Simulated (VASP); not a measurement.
# Tl (P6_3/mmc) in VASP: further runs

Runs on Tl. Level: r2SCAN. Tasks: single point, relaxation of cell and atoms.

Everything below comes from runs of VASP 6.6.1. Logs are shortened: lines on timing, memory, paths and dates and some standing lists are left out, and cuts for length are marked.

## 1. Starting point

Symmetry: P6_3/mmc, No. 194, hexagonal system. The conventional cell has a = 3.472 Å, b = 3.472 Å, c = 5.761 Å, α = 90.00°, β = 90.00°, γ = 120.00°. Around Tl (site symmetry -6m2) lie 12 Tl at 3.47 to 3.51 Å.

## 2. Single point, r2SCAN

File POSCAR:

```
Tl
1.0
    3.4722913622      0.0000000000      0.0000000000
   -1.7361456811      3.0070925290      0.0000000000
    0.0000000000      0.0000000000      5.7605378063
Tl
2
Direct
    0.3333333333      0.6666666667      0.2500000000
    0.6666666667      0.3333333333      0.7500000000
```

File INCAR.step1:

```
SYSTEM = Tl
PREC     = Accurate       ! precision mode
ENCUT    = 520            ! plane-wave cutoff, eV
ISMEAR   = 1              ! smearing method
SIGMA    = 0.05           ! smearing width, eV
LREAL    = .FALSE.        ! projectors in reciprocal space
LASPH    = .TRUE.         ! aspherical terms in the spheres
NELM     = 100            ! most SCF steps
NBANDS   = 20             ! bands
GGA      = PE             ! functional
ALGO     = Normal         ! electronic algorithm
EDIFF    = 1E-4           ! SCF threshold, eV
LWAVE    = .TRUE.         ! write WAVECAR
LCHARG   = .FALSE.        ! write CHGCAR
```

File INCAR.step2:

```
SYSTEM = Tl
PREC     = Accurate       ! precision mode
ENCUT    = 520            ! plane-wave cutoff, eV
EDIFF    = 1E-6           ! SCF threshold, eV
ISMEAR   = 1              ! smearing method
SIGMA    = 0.05           ! smearing width, eV
LREAL    = .FALSE.        ! projectors in reciprocal space
LASPH    = .TRUE.         ! aspherical terms in the spheres
NELM     = 100            ! most SCF steps
ALGO     = Normal         ! electronic algorithm
ISIF     = 2              ! what is computed and relaxed
LWAVE    = .FALSE.        ! write WAVECAR
LCHARG   = .TRUE.         ! write CHGCAR
METAGGA  = R2SCAN         ! meta-GGA
LMIXTAU  = .TRUE.       
LELF     = .TRUE.         ! ELF
LVHAR    = .TRUE.       
NBANDS   = 20             ! bands
ISTART   = 1
```

File KPOINTS:

```
Automatic mesh
0
G
  7 7 4
  0 0 0
```

Potentials or basis: VASP PAW PBE potentials, release 64 (Tl_d).

Launch:

```bash
cat potpaw_PBE.64/Tl_d/POTCAR > POTCAR
cp INCAR.step1 INCAR
mpirun -np 1 vasp_std > vasp.out
cp INCAR.step2 INCAR
mpirun -np 1 vasp_std > vasp.out
```

OUTCAR:

```text
SYSTEM = Tl
   PREC = Accurate
   ENCUT = 520
   EDIFF = 1E-6
   ISMEAR = 1
   LREAL = .FALSE.
   LASPH = .TRUE.
   NELM = 100
   ISIF = 2
   METAGGA = R2SCAN
   ISTART = 1

 ion  position               nearest neighbor table
   1  0.333  0.667  0.250-   2 3.51   2 3.51   2 3.51   2 3.51   2 3.51   2 3.51
   2  0.667  0.333  0.750-   1 3.51   1 3.51   1 3.51   1 3.51   1 3.51   1 3.51

  LATTYP: Found a hexagonal cell.
 ALAT       =     3.4722913622
 C/A-ratio  =     1.6590018536

  Lattice vectors:

 A1 = (   3.4722913622,   0.0000000000,   0.0000000000)
 A2 = (  -1.7361456811,   3.0070925290,   0.0000000000)
 A3 = (   0.0000000000,   0.0000000000,   5.7605378063)

Analysis of symmetry for initial positions (statically):
=====================================================================
 Subroutine PRICEL returns:
 Original cell was already a primitive cell.

 Routine SETGRP: Setting up the symmetry group for a
 hexagonal supercell.

 Subroutine GETGRP returns: Found 24 space group operations
 (whereof 12 operations were pure point group operations)
 out of a pool of 24 trial point group operations.

The static configuration has the point symmetry D_3d.
 The point group associated with its full space group is D_6h.

Analysis of symmetry for dynamics (positions and initial velocities):
=====================================================================
 Subroutine PRICEL returns:
 Original cell was already a primitive cell.

 Routine SETGRP: Setting up the symmetry group for a
 hexagonal supercell.

 Subroutine GETGRP returns: Found 24 space group operations
 (whereof 12 operations were pure point group operations)
 out of a pool of 24 trial point group operations.

The dynamic configuration has the point symmetry D_3d.
 The point group associated with its full space group is D_6h.

 Subroutine INISYM returns: Found 24 space group operations
 (whereof 12 operations are pure point group operations),
 and found     1 'primitive' translations

----------------------------------------------------------------------------------------

                                     Primitive cell

  volume of cell :      60.1487

  direct lattice vectors                    reciprocal lattice vectors
     3.472291362  0.000000000  0.000000000     0.287994265  0.166273567  0.000000000
    -1.736145681  3.007092529  0.000000000     0.000000000  0.332547133  0.000000000
     0.000000000  0.000000000  5.760537806     0.000000000  0.000000000  0.173594903

  length of vectors
[... 81 lines left out ...]
   EDIFF  = 0.1E-05   stopping-criterion for ELM
   LREAL  =      F    real-space projection
   EDIFFG = 0.1E-04   stopping-criterion for IOM
   NSW    =      0    number of steps for IOM
   IBRION =     -1    ionic relax: 0-MD 1-quasi-New 2-CG
   NFREE  =      0    steps in history (QN), initial steepest desc. (CG)
   ISIF   =      2    stress and relaxation
   ISYM   =      2    0-nonsym 1-usesym 2-fastsym
   POTIM  = 0.5000    time-step for ionic-motion
   TEBEG  =    0.0;   TEEND  =   0.0 temperature during run
   PSTRESS=    0.0 pullay stress
   NELECT =      26.0000    total number of electrons
   NUPDOWN=      -1.0000    fix difference up-down
   EMIN   =  10.00;   EMAX   =-10.00  energy-range for DOS
   EFERMI =   0.00;   METHOD = LEGACY
   ISMEAR =     1;   SIGMA  =   0.05  broadening in eV -4-tet -1-fermi 0-gaus
   EFERMI_NEDOS =   21; number of points for ismear=-14 and -15
   IALGO  =     38    algorithm
   IMIX   =      4    mixing-type and parameters
     AMIX     =   0.40;   BMIX     =  1.00
     AMIX_MAG =   1.60;   BMIX_MAG =  1.00
  volume/ion in A,a.u.               =      30.07       202.95
  Fermi-wavevector in a.u.,A,eV,Ry     =   1.237819  2.339139 20.846804  1.532197
  Thomas-Fermi vector in A             =   2.372371
   LORBIT       =      0    0 simple, 1 ext, 2 COOP (PROOUT), +10 PAW based schemes
   METAGGA = R2SCAN    functional components
   LHFCALC =     F    Hartree Fock is set to
   AEXX    =    0.0000 exact exchange contribution
   IVDW    =     0    specifies the selected vdW correction
   LEPSILON=     F    determine dielectric tensor
   LRPA    =     F    only Hartree local field effects (RPA)
 non-spin polarized calculation
 Methfessel and Paxton  Order N= 1 SIGMA  =   0.05
  energy-cutoff  :      520.00
  volume of cell :       60.15
 maximum number of plane-waves:      1645
 NGX is ok and might be reduce to    28
   NGX = 13   NGY = 13   NGZ = 21

 number of electron      26.0000003 magnetization

 Free energy of the ion-electron system (eV)
  ---------------------------------------------------
  ext. energy  EPLUGINS =         0.00000000
  ---------------------------------------------------
  free energy    TOTEN  =      -106.28765845 eV

  energy without entropy =     -106.28802618  energy(sigma->0) =     -106.28778102

 E-fermi :   6.1657     XC(G=0): -10.5445

 val. band max:        6.0075692892   @ k =   0.4286  -0.0000   0.2500
 cond. band min:       6.1970932146   @ k =   0.2857   0.1429   0.5000
 fundamental gap:      0.1895239254
 Fermi energy:         6.1656862322

 k-point     1 :       0.0000    0.0000    0.0000
  band No.  band energies     occupation
      1      -6.2686      2.00000
      2      -6.1217      2.00000
      3      -6.0343      2.00000
      4      -6.0343      2.00000
      5      -5.9930      2.00000
      6      -5.9930      2.00000
[... 541 lines left out ...]
     19      17.1098      0.00000
     20      17.1098      0.00000

------------------------ aborting loop because EDIFF is reached ----------------------------------------

  FORCE on cell =-STRESS in cart. coord.  units (eV):
  Direction    XX          YY          ZZ          XY          YZ          ZX
  --------------------------------------------------------------------------------------
  -------------------------------------------------------------------------------------
  Total       -0.0009577     -0.0009577     -0.0482717      0.0000000      0.0000000      0.0000000
  in kB       -0.0255104     -0.0255104     -1.2858100      0.0000000      0.0000000      0.0000000
  external PRESSURE =      -0.4456103 kB  Pullay stress =       0.0000000 kB

 VOLUME and BASIS-vectors are now :
 -----------------------------------------------------------------------------
  energy-cutoff  :      520.00
  volume of cell :       60.15
      direct lattice vectors                 reciprocal lattice vectors
     3.472291362  0.000000000  0.000000000     0.287994265  0.166273567  0.000000000
    -1.736145681  3.007092529  0.000000000     0.000000000  0.332547133  0.000000000
     0.000000000  0.000000000  5.760537806     0.000000000  0.000000000  0.173594903

 POSITION                                       TOTAL-FORCE (eV/Angst)
 -----------------------------------------------------------------------------------
     -0.00000      2.00473      1.44013         0.000000      0.000000      0.000000
      1.73615      1.00236      4.32040        -0.000000      0.000000      0.000000
 -----------------------------------------------------------------------------------
    total drift:                               -0.000000      0.000000      0.000000

  FREE ENERGIE OF THE ION-ELECTRON SYSTEM (eV)
  ---------------------------------------------------
  free  energy   TOTEN  =      -106.2876584468 eV

  energy  without entropy=     -106.2880261768  energy(sigma->0) =     -106.28778102
```

Wall time 41 s (1 thread of Intel Xeon 6975P-C (Granite Rapids), shared host); peak memory 0.19 GiB.

What came out:

```
Free energy            : -106.2877 eV
Pressure               : 0.0 GPa
Band gap on the k mesh : none (metal or under the smearing width)
```

Caveat: the PAW data sets were made with another functional, which shifts forces and pressure a little.

## 3. Relaxation of cell and atoms, r2SCAN

This run uses another cell than the first one, of 28.57 Å³/atom, 0.950 times its volume.

File POSCAR:

```
Tl
1.0
    3.4560000000      0.0000000000      0.0000000000
   -1.7280000000      2.9929800000      0.0000000000
    0.0000000000      0.0000000000      5.5250000000
Tl
2
Direct
    0.3333333333      0.6666666667      0.2500000000
    0.6666666667      0.3333333333      0.7500000000
```

File INCAR.step1:

```
SYSTEM = Tl
ALGO = Normal
EDIFF = 1E-4
ENCUT = 600
GGA = PE
ISMEAR = 1
LASPH = .True.
LCHARG = .False.
LREAL = .False.
LWAVE = .True.
NELM = 100
PREC = Accurate
SIGMA = 0.05
```

File INCAR.step2:

```
SYSTEM = Tl
ALGO = Normal
EDIFF = 1E-6
EDIFFG = -0.01
ENCUT = 600
IBRION = 2
ISIF = 3
ISMEAR = 1
ISTART = 1
LASPH = .True.
LCHARG = .False.
LMIXTAU = .True.
LREAL = .False.
LWAVE = .False.
METAGGA = R2SCAN
NELM = 100
NSW = 60
PREC = Accurate
SIGMA = 0.05
```

File KPOINTS:

```
k-points
0
Gamma
  7 7 4
  0 0 0
```

Potentials or basis: VASP PAW PBE potentials, release 64 (Tl_d).

Launch:

```bash
cat potpaw_PBE.64/Tl_d/POTCAR > POTCAR
cp INCAR.step1 INCAR
mpirun -np 1 vasp_std > vasp.out
cp INCAR.step2 INCAR
mpirun -np 1 vasp_std > vasp.out
```

OUTCAR:

```text
SYSTEM = Tl
   EDIFF = 1E-6
   EDIFFG = -0.01
   ENCUT = 600
   IBRION = 2
   ISIF = 3
   ISMEAR = 1
   ISTART = 1
   LASPH = .True.
   LREAL = .False.
   METAGGA = R2SCAN
   NELM = 100
   NSW = 60
   PREC = Accurate

 ion  position               nearest neighbor table
   1  0.333  0.667  0.250-   2 3.41   2 3.41   2 3.41   2 3.41   2 3.41   2 3.41
   2  0.667  0.333  0.750-   1 3.41   1 3.41   1 3.41   1 3.41   1 3.41   1 3.41

  LATTYP: Found a hexagonal cell.
 ALAT       =     3.4560000000
 C/A-ratio  =     1.5986689815

  Lattice vectors:

 A1 = (   3.4560000000,   0.0000000000,   0.0000000000)
 A2 = (  -1.7280000000,   2.9929800000,   0.0000000000)
 A3 = (   0.0000000000,   0.0000000000,   5.5250000000)

Analysis of symmetry for initial positions (statically):
=====================================================================
 Subroutine PRICEL returns:
 Original cell was already a primitive cell.

 Routine SETGRP: Setting up the symmetry group for a
 hexagonal supercell.

 Subroutine GETGRP returns: Found 24 space group operations
 (whereof 12 operations were pure point group operations)
 out of a pool of 24 trial point group operations.

The static configuration has the point symmetry D_3d.
 The point group associated with its full space group is D_6h.

Analysis of symmetry for dynamics (positions and initial velocities):
=====================================================================
 Subroutine PRICEL returns:
 Original cell was already a primitive cell.

 Routine SETGRP: Setting up the symmetry group for a
 hexagonal supercell.

 Subroutine GETGRP returns: Found 24 space group operations
 (whereof 12 operations were pure point group operations)
 out of a pool of 24 trial point group operations.

The dynamic configuration has the point symmetry D_3d.
 The point group associated with its full space group is D_6h.

 Subroutine INISYM returns: Found 24 space group operations
 (whereof 12 operations are pure point group operations),
 and found     1 'primitive' translations

[... 105 lines left out ...]
   NUPDOWN=      -1.0000    fix difference up-down
   EMIN   =  10.00;   EMAX   =-10.00  energy-range for DOS
   EFERMI =   0.00;   METHOD = LEGACY
   ISMEAR =     1;   SIGMA  =   0.05  broadening in eV -4-tet -1-fermi 0-gaus
   EFERMI_NEDOS =   21; number of points for ismear=-14 and -15
   IALGO  =     38    algorithm
   IMIX   =      4    mixing-type and parameters
     AMIX     =   0.40;   BMIX     =  1.00
     AMIX_MAG =   1.60;   BMIX_MAG =  1.00
  volume/ion in A,a.u.               =      28.57       192.83
  Fermi-wavevector in a.u.,A,eV,Ry     =   1.259107  2.379367 21.570005  1.585351
  Thomas-Fermi vector in A             =   2.392683
   LORBIT       =      0    0 simple, 1 ext, 2 COOP (PROOUT), +10 PAW based schemes
   METAGGA = R2SCAN    functional components
   LHFCALC =     F    Hartree Fock is set to
   AEXX    =    0.0000 exact exchange contribution
   IVDW    =     0    specifies the selected vdW correction
   LEPSILON=     F    determine dielectric tensor
   LRPA    =     F    only Hartree local field effects (RPA)
 conjugate gradient relaxation of ions
 non-spin polarized calculation
 Methfessel and Paxton  Order N= 1 SIGMA  =   0.05
  energy-cutoff  :      600.00
  volume of cell :       57.15
 maximum number of plane-waves:      1918
 NGX is ok and might be reduce to    28
   NGX = 13   NGY = 13   NGZ = 23

--------------------------------------- Ionic step        1  -------------------------------------------

 number of electron      25.9999999 magnetization

 Free energy of the ion-electron system (eV)
  ---------------------------------------------------
  ext. energy  EPLUGINS =         0.00000000
  ---------------------------------------------------
  free energy    TOTEN  =      -106.25730881 eV

  energy without entropy =     -106.25532610  energy(sigma->0) =     -106.25664791

------------------------ aborting loop because EDIFF is reached ----------------------------------------

  FORCE on cell =-STRESS in cart. coord.  units (eV):
  Direction    XX          YY          ZZ          XY          YZ          ZX
  --------------------------------------------------------------------------------------
  -------------------------------------------------------------------------------------
  Total        0.4504700      0.4504688      1.1936345      0.0000000     -0.0000000      0.0000000
  in kB       12.6289315     12.6288995     33.4635576      0.0000000     -0.0000000      0.0000000
  external PRESSURE =      19.5737962 kB  Pullay stress =       0.0000000 kB
[... 203 lines left out ...]
--------------------------------------- Ionic step        7  -------------------------------------------

 number of electron      26.0000003 magnetization

 Free energy of the ion-electron system (eV)
  ---------------------------------------------------
  ext. energy  EPLUGINS =         0.00000000
  ---------------------------------------------------
  free energy    TOTEN  =      -106.28632387 eV

  energy without entropy =     -106.28660954  energy(sigma->0) =     -106.28641909

 E-fermi :   6.1534     XC(G=0): -10.5408

 val. band max:        6.0031558481   @ k =   0.4286   0.0000   0.2500
 cond. band min:       6.1854845186   @ k =   0.2857   0.1429   0.5000
 fundamental gap:      0.1823286705
 Fermi energy:         6.1533878762

 k-point     1 :       0.0000    0.0000    0.0000
  band No.  band energies     occupation
      1      -6.2738      2.00000
      2      -6.1261      2.00000
      3      -6.0407      2.00000
      4      -6.0407      2.00000
      5      -5.9994      2.00000
      6      -5.9994      2.00000
[... 498 lines left out ...]
  FREE ENERGIE OF THE ION-ELECTRON SYSTEM (eV)
  ---------------------------------------------------
  free  energy   TOTEN  =      -106.2863238654 eV

  energy  without entropy=     -106.2866095400  energy(sigma->0) =     -106.28641909

 reached required accuracy - stopping structural energy minimisation
```

Run time: 3.4 min. Hardware: 1 thread of Intel Xeon 6975P-C (Granite Rapids), shared host; peak memory 0.21 GiB.

Results:

| Quantity | Value |
| --- | --- |
| Free energy | -106.2863 eV |
| Relaxed volume | 30.09 Å³/atom |
| Relaxed cell | a = 3.475 Å, b = 3.475 Å, c = 5.757 Å, α = 90.00°, β = 90.00°, γ = 120.00° |
| Space group after relaxing (to 0.05 Å) | P6_3/mmc (No. 194) |
| Energy gained by relaxing | 14.5 meV/atom |
| Ionic steps | 7 |
| Pressure after relaxing | 0.0 GPa |
| Band gap on the k mesh | none (metal or under the smearing width) |

Step by step:
```
step  energy change (eV)  largest force (eV/Å)  pressure (GPa)  volume (Å³)
   1              0.0000                0.0000            1.96        57.15
   2             -0.0255                0.0000            0.03        60.08
   3             -0.0262                0.0000           -0.29        60.69
   4             -0.0288                0.0000           -0.18        60.50
   5             -0.0289                0.0000           -0.16        60.47
   6             -0.0289                0.0000           -0.16        60.47
   7             -0.0290                0.0000           -0.02        60.19
```

Final structure:
```
Tl
1.0
     3.47465    0.00000    0.00000
    -1.73733    3.00913    0.00000
     0.00000    0.00000    5.75655
Tl
2
Direct
  0.33333 0.66667 0.25000
  0.66667 0.33333 0.75000
```

Caveat: the PAW data sets were made with another functional, which shifts forces and pressure a little.
